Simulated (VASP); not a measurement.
# TlSn (P4/mmm) in VASP: notebook

TlSn is run at these levels: r2SCAN; tasks: single point.

All numbers are computed with VASP 6.6.1; they aren't measurements. Logs are shortened: lines on timing, memory, paths and dates and some standing lists are left out, and cuts for length are marked.

**1. The cell of the first run**

It takes space group P4/mmm (No. 123, tetragonal). The conventional cell has a = 3.280 Å, b = 3.280 Å, c = 5.545 Å, α = 90.00°, β = 90.00°, γ = 90.00°. Tl (site symmetry 4/mmm) has 4 Tl at 3.28 Å and 8 Sn at 3.61 Å within 4.3 Å. Sn (site symmetry 4/mmm) has 4 Sn at 3.28 Å and 8 Tl at 3.61 Å within 4.3 Å.

**2. Single point, r2SCAN (29.82 Å³/atom)**

Contents of POSCAR:

```
TlSn
1.0
    3.2796721162      0.0000000000      0.0000000000
    0.0000000000      3.2796721162      0.0000000000
    0.0000000000      0.0000000000      5.5445553524
Tl Sn
1 1
Direct
    0.0000000000      0.0000000000      0.0000000000
    0.5000000000      0.5000000000      0.5000000000
```

Contents of INCAR.step1:

```
  PREC = Accurate
  ENCUT = 520
  ISMEAR = 0
  SIGMA = 0.1
  LREAL = False
  LASPH = True
  NELM = 80
  NBANDS = 20
  GGA = PE
  ALGO = Normal
  EDIFF = 1E-4
  LWAVE = True
  LCHARG = False
```

Contents of INCAR.step2:

```
  PREC = Accurate
  ENCUT = 520
  EDIFF = 1E-7
  ISMEAR = 0
  SIGMA = 0.1
  LREAL = False
  LASPH = True
  NELM = 80
  ALGO = Normal
  ISIF = 2
  LWAVE = False
  LCHARG = False
  METAGGA = R2SCAN
  LMIXTAU = True
  NBANDS = 20
  ISTART = 1
```

Contents of KPOINTS:

```
Automatic mesh
0
Gamma
  12 12 10
```

Potentials or basis: VASP PAW PBE potentials, release 64 (Tl_d, Sn_d).

Launch:

```console
$ cat potpaw_PBE.64/Tl_d/POTCAR potpaw_PBE.64/Sn_d/POTCAR > POTCAR
$ cp INCAR.step1 INCAR
$ mpirun -np 1 vasp_std > vasp.out
$ cp INCAR.step2 INCAR
$ mpirun -np 1 vasp_std > vasp.out
```

OUTCAR:

```text
PREC = Accurate
   ENCUT = 520
   EDIFF = 1E-7
   ISMEAR = 0
   LREAL = False
   LASPH = True
   NELM = 80
   ISIF = 2
   METAGGA = R2SCAN
   ISTART = 1

 ion  position               nearest neighbor table
   1  0.000  0.000  0.000-   2 3.61   2 3.61   2 3.61   2 3.61   2 3.61   2 3.61   2 3.61   2 3.61

   2  0.500  0.500  0.500-   1 3.61   1 3.61   1 3.61   1 3.61   1 3.61   1 3.61   1 3.61   1 3.61

  LATTYP: Found a simple tetragonal cell.
 ALAT       =     3.2796721162
 C/A-ratio  =     1.6905822155

  Lattice vectors:

 A1 = (   3.2796721162,   0.0000000000,   0.0000000000)
 A2 = (   0.0000000000,   3.2796721162,   0.0000000000)
 A3 = (   0.0000000000,   0.0000000000,   5.5445553524)

Analysis of symmetry for initial positions (statically):
=====================================================================
 Subroutine PRICEL returns:
 Original cell was already a primitive cell.

 Routine SETGRP: Setting up the symmetry group for a
 simple tetragonal supercell.

 Subroutine GETGRP returns: Found 16 space group operations
 (whereof 16 operations were pure point group operations)
 out of a pool of 16 trial point group operations.

The static configuration has the point symmetry D_4h.

Analysis of symmetry for dynamics (positions and initial velocities):
=====================================================================
 Subroutine PRICEL returns:
 Original cell was already a primitive cell.

 Routine SETGRP: Setting up the symmetry group for a
 simple tetragonal supercell.

 Subroutine GETGRP returns: Found 16 space group operations
 (whereof 16 operations were pure point group operations)
 out of a pool of 16 trial point group operations.

The dynamic configuration has the point symmetry D_4h.

 Subroutine INISYM returns: Found 16 space group operations
 (whereof 16 operations are pure point group operations),
 and found     1 'primitive' translations

----------------------------------------------------------------------------------------

                                     Primitive cell

  volume of cell :      59.6386

  direct lattice vectors                    reciprocal lattice vectors
     3.279672116  0.000000000  0.000000000     0.304908529  0.000000000  0.000000000
     0.000000000  3.279672116  0.000000000     0.000000000  0.304908529  0.000000000
     0.000000000  0.000000000  5.544555352     0.000000000  0.000000000  0.180357114

[... 73 lines left out ...]
 SYSTEM =  unknown system
   PREC   = accura    normal or accurate (medium, high low for compatibility)
   ISTART =      1    job   : 0-new  1-cont  2-samecut
   ICHARG =      0    charge: 1-file 2-atom 10-const
   ISPIN  =      1    spin polarized calculation?
   LNONCOLLINEAR =      F non collinear calculations
   LSORBIT =      F    spin-orbit coupling
   LASPH  =      T    aspherical Exc in radial PAW
   ENCUT  =  520.0 eV  38.22 Ry    6.18 a.u.   6.10  6.10 10.31*2*pi/ulx,y,z
   NELM   =     80;   NELMIN=  2; NELMDL=  0     # of ELM steps
   EDIFF  = 0.1E-06   stopping-criterion for ELM
   LREAL  =      F    real-space projection
   EDIFFG = 0.1E-05   stopping-criterion for IOM
   NSW    =      0    number of steps for IOM
   IBRION =     -1    ionic relax: 0-MD 1-quasi-New 2-CG
   NFREE  =      0    steps in history (QN), initial steepest desc. (CG)
   ISIF   =      2    stress and relaxation
   ISYM   =      2    0-nonsym 1-usesym 2-fastsym
   POTIM  = 0.5000    time-step for ionic-motion
   TEBEG  =    0.0;   TEEND  =   0.0 temperature during run
   PSTRESS=    0.0 pullay stress
   NELECT =      27.0000    total number of electrons
   NUPDOWN=      -1.0000    fix difference up-down
   EMIN   =  10.00;   EMAX   =-10.00  energy-range for DOS
   EFERMI =   0.00;   METHOD = LEGACY
   ISMEAR =     0;   SIGMA  =   0.10  broadening in eV -4-tet -1-fermi 0-gaus
   EFERMI_NEDOS =   21; number of points for ismear=-14 and -15
   IALGO  =     38    algorithm
   IMIX   =      4    mixing-type and parameters
     AMIX     =   0.40;   BMIX     =  1.00
     AMIX_MAG =   1.60;   BMIX_MAG =  1.00
  volume/ion in A,a.u.               =      29.82       201.23
  Fermi-wavevector in a.u.,A,eV,Ry     =   1.257053  2.375486 21.499682  1.580182
  Thomas-Fermi vector in A             =   2.390731
   LORBIT       =      0    0 simple, 1 ext, 2 COOP (PROOUT), +10 PAW based schemes
   METAGGA = R2SCAN    functional components
   LHFCALC =     F    Hartree Fock is set to
   AEXX    =    0.0000 exact exchange contribution
   IVDW    =     0    specifies the selected vdW correction
   LEPSILON=     F    determine dielectric tensor
   LRPA    =     F    only Hartree local field effects (RPA)
 non-spin polarized calculation
 Gauss-broadening in eV      SIGMA  =   0.10
  energy-cutoff  :      520.00
  volume of cell :       59.64
 maximum number of plane-waves:      1632
   NGX = 13   NGY = 13   NGZ = 21

 number of electron      26.9999990 magnetization

 Free energy of the ion-electron system (eV)
  ---------------------------------------------------
  ext. energy  EPLUGINS =         0.00000000
  ---------------------------------------------------
  free energy    TOTEN  =       -77.65924472 eV

  energy without entropy =      -77.65453604  energy(sigma->0) =      -77.65689038

 E-fermi :   6.5052     XC(G=0): -10.6570

 val. band max:        6.5044767297   @ k =   0.2500   0.1667   0.0000
 cond. band min:       6.5250817955   @ k =   0.2500   0.2500   0.0000
 fundamental gap:      0.0206050658
 Fermi energy:         6.5051946447

 k-point     1 :       0.0000    0.0000    0.0000
  band No.  band energies     occupation
      1     -15.7163      2.00000
      2     -15.6447      2.00000
      3     -15.5452      2.00000
      4     -15.5452      2.00000
      5     -15.4906      2.00000
      6      -5.9733      2.00000
[... 541 lines left out ...]
     19      13.4829      0.00000
     20      14.3289      0.00000

 [... further k-points ...]
[... 5 lines left out ...]
  --------------------------------------------------------------------------------------
  -------------------------------------------------------------------------------------
  Total       -0.4060394     -0.4060394     -0.3981007      0.0000000      0.0000000      0.0000000
  in kB      -10.9081533    -10.9081533    -10.6948799      0.0000000      0.0000000      0.0000000
  external PRESSURE =     -10.8370622 kB  Pullay stress =       0.0000000 kB

 VOLUME and BASIS-vectors are now :
 -----------------------------------------------------------------------------
  energy-cutoff  :      520.00
  volume of cell :       59.64
      direct lattice vectors                 reciprocal lattice vectors
     3.279672116  0.000000000  0.000000000     0.304908529  0.000000000  0.000000000
     0.000000000  3.279672116  0.000000000     0.000000000  0.304908529  0.000000000
     0.000000000  0.000000000  5.544555352     0.000000000  0.000000000  0.180357114

 POSITION                                       TOTAL-FORCE (eV/Angst)
 -----------------------------------------------------------------------------------
      0.00000      0.00000      0.00000         0.000000      0.000000      0.000000
      1.63984      1.63984      2.77228         0.000000      0.000000      0.000000
 -----------------------------------------------------------------------------------
    total drift:                                0.000000      0.000000     -0.000000

  FREE ENERGIE OF THE ION-ELECTRON SYSTEM (eV)
  ---------------------------------------------------
  free  energy   TOTEN  =       -77.6592447241 eV

  energy  without entropy=      -77.6545360359  energy(sigma->0) =      -77.65689038
```

OUTCAR.step1:

```text
PREC = Accurate
   ENCUT = 520
   ISMEAR = 0
   LREAL = False
   LASPH = True
[... 775 lines left out ...]
      0.00000      0.00000      0.00000         0.000000      0.000000      0.000000
      1.63984      1.63984      2.77228         0.000000      0.000000      0.000000
 -----------------------------------------------------------------------------------
    total drift:                                0.000000      0.000000     -0.000000

  FREE ENERGIE OF THE ION-ELECTRON SYSTEM (eV)
  ---------------------------------------------------
  free  energy   TOTEN  =        -5.9682839563 eV

  energy  without entropy=       -5.9639646056  energy(sigma->0) =       -5.96612428
```

It took 4.3 min on 1 thread of Intel Xeon 6975P-C (Granite Rapids), shared host; peak memory 0.32 GiB.

What came out:

```yaml
Free_energy: -77.6592 eV
Pressure: -1.1 GPa
Band_gap_on_the_k_mesh: zero (an odd number of electrons rules out a gap without spin polarisation)
```

Caveat: the PAW data sets were made with another functional, which shifts forces and pressure a little; spin-orbit coupling is left out, which moves the levels of the heavy elements.

(Continued in part 2 of 2.)

The gap in the log of VASP goes by the Fermi energy; the results here count the filled bands.